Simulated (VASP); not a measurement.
# SrCd (R-3m) in VASP: further runs

SrCd is run at these levels: PBEsol; tasks: single point.

Everything below comes from runs of VASP 6.6.1. Logs are shortened: lines on timing, memory, paths and dates and some standing lists are left out, and cuts for length are marked.

### Step 1. The cell of the first run

The structure is trigonal, space group R-3m (No. 166). Conventional cell: a = 7.133 Å, b = 7.133 Å, c = 4.368 Å, α = 90.00°, β = 90.00°, γ = 120.00°. Within 2.9 Å of Sr (site symmetry -3m) lie 2 Cd at 2.18 Å. Within 2.9 Å of Cd (site symmetry -3m) lie 2 Sr at 2.18 Å.

### Step 2. Single point, PBEsol

Contents of INCAR:

```
SYSTEM = SrCd
PREC = Accurate
ENCUT = 520
EDIFF = 1E-6
ISMEAR = 0
SIGMA = 0.15
LREAL = .FALSE.
LASPH = .TRUE.
NELM = 100
ALGO = Fast
ISIF = 2
LWAVE = .FALSE.
LCHARG = .TRUE.
GGA = PS
LELF = .TRUE.
LVHAR = .TRUE.
NBANDS = 18
```

Contents of KPOINTS:

```
regular mesh
0
G
  14 14 14
  0 0 0
```

Contents of POSCAR:

```
SrCd
1.0
    4.2028866356     -0.8405773271     -0.8405773271
   -0.8405773271      4.2028866356     -0.8405773271
   -0.8405773271     -0.8405773271      4.2028866356
Sr Cd
1 1
Direct
    0.5000000000      0.5000000000      0.5000000000
    0.0000000000      0.0000000000      0.0000000000
```

Potentials or basis: VASP PAW PBE potentials, release 64 (Sr_sv, Cd).

Command:

```console
$ cat potpaw_PBE.64/Sr_sv/POTCAR potpaw_PBE.64/Cd/POTCAR > POTCAR
$ mpirun -np 1 vasp_std > vasp.out
```

OUTCAR:

```text
SYSTEM = SrCd
   PREC = Accurate
   ENCUT = 520
   EDIFF = 1E-6
   ISMEAR = 0
   LREAL = .FALSE.
   LASPH = .TRUE.
   NELM = 100
   ISIF = 2
   GGA = PS

 ion  position               nearest neighbor table
   1  0.500  0.500  0.500-   2 2.18   2 2.18   2 4.18   2 4.18   2 4.18   2 4.18   2 4.18   2 4.18

   2  0.000  0.000  0.000-   1 2.18   1 2.18   1 4.18   1 4.18   1 4.18   1 4.18   1 4.18   1 4.18

 -----------------------------------------------------------------------------
|                                                                             |
|           W    W    AA    RRRRR   N    N  II  N    N   GGGG   !!!           |
|           W    W   A  A   R    R  NN   N  II  NN   N  G    G  !!!           |
|           W    W  A    A  R    R  N N  N  II  N N  N  G       !!!           |
|           W WW W  AAAAAA  RRRRR   N  N N  II  N  N N  G  GGG   !            |
|           WW  WW  A    A  R   R   N   NN  II  N   NN  G    G                |
|           W    W  A    A  R    R  N    N  II  N    N   GGGG   !!!           |
|                                                                             |
|     The distance between some ions is very small. Please check the          |
|     nearest-neighbor list in the OUTCAR file.                               |
|     I HOPE YOU KNOW WHAT YOU ARE DOING!                                     |
|                                                                             |
 -----------------------------------------------------------------------------

  LATTYP: Found a body centered cubic cell.
 ALAT       =     5.0434639627

  Lattice vectors:

 A1 = (   4.2028866356,  -0.8405773271,  -0.8405773271)
 A2 = (  -0.8405773271,   4.2028866356,  -0.8405773271)
 A3 = (  -0.8405773271,  -0.8405773271,   4.2028866356)

Analysis of symmetry for initial positions (statically):
=====================================================================
 Subroutine PRICEL returns:
 Original cell was already a primitive cell.

 Routine SETGRP: Setting up the symmetry group for a
 body centered cubic supercell.

 Subroutine GETGRP returns: Found 12 space group operations
 (whereof 12 operations were pure point group operations)
 out of a pool of 48 trial point group operations.

The static configuration has the point symmetry D_3d.

Analysis of symmetry for dynamics (positions and initial velocities):
=====================================================================
 Subroutine PRICEL returns:
 Original cell was already a primitive cell.

 Routine SETGRP: Setting up the symmetry group for a
 body centered cubic supercell.

 Subroutine GETGRP returns: Found 12 space group operations
 (whereof 12 operations were pure point group operations)
 out of a pool of 48 trial point group operations.

The dynamic configuration has the point symmetry D_3d.

 Subroutine INISYM returns: Found 12 space group operations
 (whereof 12 operations are pure point group operations),
 and found     1 'primitive' translations

----------------------------------------------------------------------------------------

                                     Primitive cell

  volume of cell :      64.1441

  direct lattice vectors                    reciprocal lattice vectors
     4.202886636 -0.840577327 -0.840577327     0.264368566  0.066092141  0.066092141
    -0.840577327  4.202886636 -0.840577327     0.066092141  0.264368566  0.066092141
    -0.840577327 -0.840577327  4.202886636     0.066092141  0.066092141  0.264368566

  length of vectors
     4.367767915  4.367767915  4.367767915     0.280405208  0.280405208  0.280405208

  position of ions in fractional coordinates (direct lattice)
     0.500000000  0.500000000  0.500000000
     0.000000000  0.000000000  0.000000000

  ion indices of the primitive-cell ions
   primitive index   ion index
                 1           1
                 2           2

----------------------------------------------------------------------------------------

 KPOINTS: regular mesh

Automatic generation of k-mesh.
 Grid dimensions read from file:
 generate k-points for:   14   14   14

 Generating k-lattice:

  Cartesian coordinates                     Fractional coordinates (reciprocal lattice)
     0.018883469  0.004720867  0.004720867     0.071428571  0.000000000  0.000000000
     0.004720867  0.018883469  0.004720867     0.000000000  0.071428571  0.000000000
     0.004720867  0.004720867  0.018883469     0.000000000  0.000000000  0.071428571

  Length of vectors
     0.020028943  0.020028943  0.020028943

  Shift w.r.t. Gamma in fractional coordinates (k-lattice)
     0.000000000  0.000000000  0.000000000

 Subroutine IBZKPT returns following result:
 ===========================================

 Found    288 irreducible k-points:

 Following reciprocal coordinates:
            Coordinates               Weight
  0.000000  0.000000  0.000000      1.000000
  0.071429  0.000000  0.000000      6.000000
  0.071429  0.000000 -0.071429      6.000000
  0.142857  0.000000  0.000000      6.000000
  0.142857  0.000000 -0.142857      6.000000
  0.214286  0.000000  0.000000      6.000000
[... 16 lines left out ...]
  0.214286  0.071429  0.000000     12.000000
  0.285714  0.000000 -0.214286     12.000000
 [... further k-points ...]
   k-points           NKPTS =    288   k-points in BZ     NKDIM =    288   number of bands    NBANDS=     18
   number of dos      NEDOS =    301   number of ions     NIONS =      2
   total plane-waves  NPLWV =  32768
   dimension x,y,z NGX =    32 NGY =   32 NGZ =   32
   dimension x,y,z NGXF=    64 NGYF=   64 NGZF=   64
   ions per type =               1   1
   NGX,Y,Z   is equivalent  to a cutoff of  12.18, 12.18, 12.18 a.u.
   NGXF,Y,Z  is equivalent  to a cutoff of  24.36, 24.36, 24.36 a.u.
 SYSTEM =  SrCd
   PREC   = accura    normal or accurate (medium, high low for compatibility)
   ISTART =      0    job   : 0-new  1-cont  2-samecut
   ICHARG =      2    charge: 1-file 2-atom 10-const
   ISPIN  =      1    spin polarized calculation?
   LNONCOLLINEAR =      F non collinear calculations
   LSORBIT =      F    spin-orbit coupling
   LASPH  =      T    aspherical Exc in radial PAW
   ENCUT  =  520.0 eV  38.22 Ry    6.18 a.u.   8.12  8.12  8.12*2*pi/ulx,y,z
   NELM   =    100;   NELMIN=  2; NELMDL= -5     # of ELM steps
   EDIFF  = 0.1E-05   stopping-criterion for ELM
   LREAL  =      F    real-space projection
   EDIFFG = 0.1E-04   stopping-criterion for IOM
   NSW    =      0    number of steps for IOM
   IBRION =     -1    ionic relax: 0-MD 1-quasi-New 2-CG
   NFREE  =      0    steps in history (QN), initial steepest desc. (CG)
   ISIF   =      2    stress and relaxation
   ISYM   =      2    0-nonsym 1-usesym 2-fastsym
   POTIM  = 0.5000    time-step for ionic-motion
   TEBEG  =    0.0;   TEEND  =   0.0 temperature during run
   PSTRESS=    0.0 pullay stress
   NELECT =      22.0000    total number of electrons
   NUPDOWN=      -1.0000    fix difference up-down
   EMIN   =  10.00;   EMAX   =-10.00  energy-range for DOS
   EFERMI =   0.00;   METHOD = LEGACY
   ISMEAR =     0;   SIGMA  =   0.15  broadening in eV -4-tet -1-fermi 0-gaus
   EFERMI_NEDOS =   21; number of points for ismear=-14 and -15
   IALGO  =     68    algorithm
   IMIX   =      4    mixing-type and parameters
     AMIX     =   0.40;   BMIX     =  1.00
     AMIX_MAG =   1.60;   BMIX_MAG =  1.00
  volume/ion in A,a.u.               =      32.07       216.43
  Fermi-wavevector in a.u.,A,eV,Ry     =   1.145944  2.165521 17.867009  1.313188
  Thomas-Fermi vector in A             =   2.282631
   LORBIT       =      0    0 simple, 1 ext, 2 COOP (PROOUT), +10 PAW based schemes
   GGA     = PS    functional components
   LHFCALC =     F    Hartree Fock is set to
   AEXX    =    0.0000 exact exchange contribution
   IVDW    =     0    specifies the selected vdW correction
   LEPSILON=     F    determine dielectric tensor
   LRPA    =     F    only Hartree local field effects (RPA)
 non-spin polarized calculation
 RMM-DIIS sequential band-by-band and
 Gauss-broadening in eV      SIGMA  =   0.15
  energy-cutoff  :      520.00
  volume of cell :       64.14
 maximum number of plane-waves:      1746
   NGX = 17   NGY = 17   NGZ = 17

 number of electron      22.0000012 magnetization

 Free energy of the ion-electron system (eV)
  ---------------------------------------------------
  ext. energy  EPLUGINS =         0.00000000
  ---------------------------------------------------
  free energy    TOTEN  =         3.44721537 eV

  energy without entropy =        3.46486449  energy(sigma->0) =        3.45603993

 E-fermi :   2.0220     XC(G=0):  -9.0172

 val. band max:        2.0196462225   @ k =   0.2143   0.1429   0.0714
 cond. band min:       2.0386510330   @ k =  -0.4286  -0.4286   0.2857
 fundamental gap:      0.0190048105
 Fermi energy:         2.0219926624

 k-point     1 :       0.0000    0.0000    0.0000
  band No.  band energies     occupation
      1     -34.4665      2.00000
      2     -17.3433      2.00000
      3     -16.1126      2.00000
      4     -16.1126      2.00000
      5      -9.4958      2.00000
      6      -9.1297      2.00000
[... 10 lines left out ...]
     17       6.6820      0.00000
     18       9.4738      0.00000

 k-point     2 :       0.0714    0.0000    0.0000
  band No.  band energies     occupation
      1     -34.4595      2.00000
      2     -17.4309      2.00000
      3     -16.1254      2.00000
      4     -16.1215      2.00000
      5      -9.3725      2.00000
      6      -9.0981      2.00000
[... 10 lines left out ...]
     17       7.5654      0.00000
     18       9.5868      0.00000

 k-point     3 :       0.0714    0.0000   -0.0714
  band No.  band energies     occupation
      1     -34.4661      2.00000
      2     -17.3440      2.00000
      3     -16.1193      2.00000
      4     -16.1141      2.00000
      5      -9.4940      2.00000
      6      -9.1293      2.00000
[... 412 lines left out ...]
 k-point    23 :       0.2143    0.0714    0.0000
  band No.  band energies     occupation
      1     -34.3800      2.00000
      2     -18.2908      2.00000
      3     -16.2489      2.00000
      4     -16.2228      2.00000
      5      -8.7299      2.00000
      6      -8.7240      2.00000
[... 10 lines left out ...]
     17       9.1692      0.00000
     18       9.9326      0.00000

 k-point    24 :       0.2857    0.0000   -0.2143
  band No.  band energies     occupation
      1     -34.4559      2.00000
      2     -17.4372      2.00000
      3     -16.1882      2.00000
      4     -16.1355      2.00000
      5      -9.3542      2.00000
      6      -9.0941      2.00000
[... 10 lines left out ...]
     17       8.1819      0.00000
     18       9.3201      0.00000

 [... further k-points ...]

------------------------ aborting loop because EDIFF is reached ----------------------------------------

  FORCE on cell =-STRESS in cart. coord.  units (eV):
  Direction    XX          YY          ZZ          XY          YZ          ZX
  --------------------------------------------------------------------------------------
  -------------------------------------------------------------------------------------
  Total       13.6518884     13.6518884     13.6518884     16.6608945     16.6608945     16.6608945
  in kB      340.9938455    340.9938455    340.9938455    416.1521345    416.1521345    416.1521345
  external PRESSURE =     340.9938455 kB  Pullay stress =       0.0000000 kB

 VOLUME and BASIS-vectors are now :
 -----------------------------------------------------------------------------
  energy-cutoff  :      520.00
  volume of cell :       64.14
      direct lattice vectors                 reciprocal lattice vectors
     4.202886636 -0.840577327 -0.840577327     0.264368566  0.066092141  0.066092141
    -0.840577327  4.202886636 -0.840577327     0.066092141  0.264368566  0.066092141
    -0.840577327 -0.840577327  4.202886636     0.066092141  0.066092141  0.264368566

 POSITION                                       TOTAL-FORCE (eV/Angst)
 -----------------------------------------------------------------------------------
      1.26087      1.26087      1.26087        -0.000000      0.000000     -0.000000
      0.00000      0.00000      0.00000         0.000000     -0.000000      0.000000
 -----------------------------------------------------------------------------------
    total drift:                                0.000000      0.000000     -0.000000

  FREE ENERGIE OF THE ION-ELECTRON SYSTEM (eV)
  ---------------------------------------------------
  free  energy   TOTEN  =         3.4472153715 eV

  energy  without entropy=        3.4648644913  energy(sigma->0) =        3.45603993
```

It took 4.8 min on 1 thread of AMD EPYC 7R13 (Zen 3), shared host; peak memory 0.43 GiB.

What came out:

| Quantity | Value |
| --- | --- |
| Free energy | 3.4472 eV |
| Pressure | 34.1 GPa |
| Band gap on the k mesh | zero (bands 11 and 12 overlap by 2.90 eV) |

Caveat: the cell stands under pressure; the PAW data sets were made with another functional, which shifts forces and pressure a little.

### Step 3. Single point, PBEsol

Contents of INCAR:

```
ALGO     = Fast           # electronic algorithm
EDIFF    = 1E-6           # SCF threshold, eV
ENCUT    = 520            # plane-wave cutoff, eV
GGA      = PS             # functional
ISIF     = 2              # what is computed and relaxed
ISMEAR   = 0              # smearing method
LASPH    = T              # aspherical terms in the spheres
LCHARG   = F              # write CHGCAR
LREAL    = F              # projectors in reciprocal space
LWAVE    = F              # write WAVECAR
NBANDS   = 18             # bands
NELM     = 100            # most SCF steps
PREC     = Accurate       # precision mode
SIGMA    = 0.15           # smearing width, eV
```

Contents of KPOINTS:

```
k-points
0
Gamma
  14 14 14
```

Contents of POSCAR:

```
SrCd
1.0
    4.0533506601     -0.4337533917     -0.4337533917
   -0.4337533917      4.0533506601     -0.4337533917
   -0.4337533917     -0.4337533917      4.0533506601
Sr Cd
1 1
Direct
    0.5000000000      0.5000000000      0.5000000000
    0.0000000000      0.0000000000      0.0000000000
```

Potentials or basis: VASP PAW PBE potentials, release 64 (Sr_sv, Cd).

Command:

```console
$ cat potpaw_PBE.64/Sr_sv/POTCAR potpaw_PBE.64/Cd/POTCAR > POTCAR
$ mpirun -np 1 vasp_std > vasp.out
```

Run time: 4 min. Hardware: 1 thread of AMD EPYC 7R13 (Zen 3), shared host; peak memory 0.42 GiB.

The run converged. Its results:

```yaml
Free_energy: -2.6518 eV
Pressure: 4.5 GPa
Band_gap_on_the_k_mesh: zero (bands 11 and 12 overlap by 2.70 eV)
```

Stress tensor (GPa, compression positive):
```
4.54 9.17 9.17
9.17 4.54 9.17
9.17 9.17 4.54
```

Levels at points of the mesh, in eV from the Fermi level:
```
           k point  band 9  band 10  band 11  band 12  band 13  band 14
(0.00, 0.00, 0.00)   -8.74    -5.85     1.68     1.68     3.15     4.19
(0.50, 0.00, 0.00)   -8.69    -3.38    -2.34     1.02     1.31     3.77
(0.50, 0.50, 0.00)   -8.66    -3.46    -0.76     1.09     1.43     3.26
(0.50, 0.50, 0.50)   -8.70    -1.16    -1.16    -1.02    -0.06     3.65
```

Caveat: the cell stands under pressure; the PAW data sets were made with another functional, which shifts forces and pressure a little.

### Step 4. Single point, PBEsol

Contents of INCAR:

```
SYSTEM = SrCd
ALGO = Fast
EDIFF = 1E-6
ENCUT = 520
GGA = PS
ISIF = 2
ISMEAR = 0
LASPH = .TRUE.
LCHARG = .FALSE.
LREAL = .FALSE.
LWAVE = .FALSE.
NBANDS = 18
NELM = 100
PREC = Accurate
SIGMA = 0.15
```

Contents of KPOINTS:

```
k-points
0
G
  14 14 14
  0 0 0
```

Contents of POSCAR:

```
SrCd
1.0
    4.0576913593      0.4878749142      0.4878749142
    0.4878749142      4.0576913593      0.4878749142
    0.4878749142      0.4878749142      4.0576913593
Sr Cd
1 1
Direct
    0.5000000000      0.5000000000      0.5000000000
    0.0000000000      0.0000000000      0.0000000000
```

Command:

```console
$ cat potpaw_PBE.64/Sr_sv/POTCAR potpaw_PBE.64/Cd/POTCAR > POTCAR
$ mpirun -np 1 vasp_std > vasp.out
```

It took 4.9 min on 1 thread of AMD EPYC 7R13 (Zen 3), shared host; peak memory 0.42 GiB.

The run converged. Its results:

```
Free energy            : -3.2956 eV
Pressure               : 2.5 GPa
Band gap on the k mesh : zero (bands 11 and 12 overlap by 2.08 eV)
```

Stress tensor (GPa, compression positive):
```
 2.54 -1.65 -1.65
-1.65  2.54 -1.65
-1.65 -1.65  2.54
```

Levels at points of the mesh, in eV from the Fermi level:
```
           k point  band 9  band 10  band 11  band 12  band 13  band 14
(0.00, 0.00, 0.00)   -8.69    -5.93     1.66     1.66     3.95     3.95
(0.50, 0.00, 0.00)   -8.67    -3.59    -2.45     0.70     2.61     3.05
(0.50, 0.50, 0.00)   -8.66    -3.52    -0.60     0.89     0.93     3.82
(0.50, 0.50, 0.50)   -8.66    -1.73    -1.61    -0.32    -0.32     3.79
```

Caveat: the PAW data sets were made with another functional, which shifts forces and pressure a little.

### Step 5. Single point, PBEsol

Contents of INCAR:

```
SYSTEM = SrCd
ALGO     = Fast           ! electronic algorithm
EDIFF    = 1E-6           ! SCF threshold, eV
ENCUT    = 520            ! plane-wave cutoff, eV
GGA      = PS             ! functional
ISIF     = 2              ! what is computed and relaxed
ISMEAR   = 0              ! smearing method
LASPH    = .TRUE.         ! aspherical terms in the spheres
LCHARG   = .FALSE.        ! write CHGCAR
LREAL    = .FALSE.        ! projectors in reciprocal space
LWAVE    = .FALSE.        ! write WAVECAR
NBANDS   = 18             ! bands
NELM     = 80             ! most SCF steps
PREC     = Accurate       ! precision mode
SIGMA    = 0.15           ! smearing width, eV
```

KPOINTS is that of step 4.

Contents of POSCAR:

```
SrCd
1.0
    4.1132704594     -0.6328108399     -0.6328108399
   -0.6328108399      4.1132704594     -0.6328108399
   -0.6328108399     -0.6328108399      4.1132704594
Sr Cd
1 1
Direct
    0.5000000000      0.5000000000      0.5000000000
    0.0000000000      0.0000000000      0.0000000000
```

Command:

```console
$ cat potpaw_PBE.64/Sr_sv/POTCAR potpaw_PBE.64/Cd/POTCAR > POTCAR
$ mpirun -np 1 vasp_std > vasp.out
```

It took 4.1 min on 1 thread of AMD EPYC 7R13 (Zen 3), shared host; peak memory 0.43 GiB.

Results (log left out):

```
Free energy            : -0.8049 eV
Pressure               : 13.0 GPa
Band gap on the k mesh : zero (bands 11 and 12 overlap by 3.24 eV)
```

Stress tensor (GPa, compression positive):
```
13.02 19.31 19.31
19.31 13.02 19.31
19.31 19.31 13.02
```

Levels at points of the mesh, in eV from the Fermi level:
| k point | band 9 | band 10 | band 11 | band 12 | band 13 | band 14 |
| --- | --- | --- | --- | --- | --- | --- |
| (0.00, 0.00, 0.00) | -9.16 | -5.73 | 2.21 | 2.21 | 2.30 | 4.09 |
| (0.50, 0.00, 0.00) | -9.10 | -2.81 | -2.11 | 0.68 | 1.27 | 3.43 |
| (0.50, 0.50, 0.00) | -9.09 | -3.61 | -0.91 | 1.18 | 2.55 | 3.14 |
| (0.50, 0.50, 0.50) | -9.12 | -1.29 | -1.29 | -0.76 | 0.60 | 3.45 |

Caveat: the cell stands under pressure; the PAW data sets were made with another functional, which shifts forces and pressure a little.

(Continued in part 2 of 2.)
